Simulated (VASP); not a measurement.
Write the native input for VASP 6.6.1 that does the following.

* Task: single point
* Functional: PBEsol
* Potentials or basis: VASP PAW PBE potentials, release 64 (Sc_sv, Pt)
* Cutoff: 520 eV
* k mesh: 14 × 14 × 14
* Occupations: gaussian, width 0.15 eV
* Spin: no spin polarisation
* Dipole correction: no
* Further INCAR settings: ALGO = Fast; EDIFF = 1e-06; NBANDS = 18

The structure of ScPt lies in POSCAR:

```
ScPt
1.0
    3.2700000000      0.0000000000      0.0000000000
    0.0000000000      3.2700000000      0.0000000000
    0.0000000000      0.0000000000      3.2700000000
Sc Pt
1 1
Direct
    0.5611620795      0.5000000000      0.5000000000
    0.0000000000      0.0000000000      0.0000000000
```

This cell differs from its parent crystal: all Sc atoms moved -0.200 Å, as atom 1 towards its neighbour atom 1 (Sc) at 3.270 Å.

One way to write it, as run:

INCAR

```
PREC     = Accurate       # precision mode
ENCUT    = 520            # plane-wave cutoff, eV
EDIFF    = 1E-6           # SCF threshold, eV
ISMEAR   = 0              # smearing method
SIGMA    = 0.15           # smearing width, eV
LREAL    = False          # projectors in reciprocal space
LASPH    = True           # aspherical terms in the spheres
NELM     = 80             # most SCF steps
ALGO     = Fast           # electronic algorithm
ISIF     = 2              # what is computed and relaxed
LWAVE    = False          # write WAVECAR
LCHARG   = False          # write CHGCAR
GGA      = PS             # functional
NBANDS   = 18             # bands
```

KPOINTS

```
Automatic mesh
0
Gamma
  14 14 14
```

Potentials or basis: VASP PAW PBE potentials, release 64 (Sc_sv, Pt).

Run with:

```console
$ cat potpaw_PBE.64/Sc_sv/POTCAR potpaw_PBE.64/Pt/POTCAR > POTCAR
$ mpirun -np 1 vasp_std > vasp.out
```

It gave:

```yaml
Pressure: 0.5 GPa
Largest_force: 0.750 eV/Å
```

Caveat: the cell differs from its parent crystal (all Sc atoms moved -0.200 Å, as atom 1 towards its neighbour atom 1 (Sc) at 3.270 Å); the PAW data sets were made with another functional, which shifts forces and pressure a little.

Run time: 63 s on 1 thread of Intel(R) Xeon(R) 6975P-C (Granite Rapids) (shared host), peak memory 0.29 GiB.
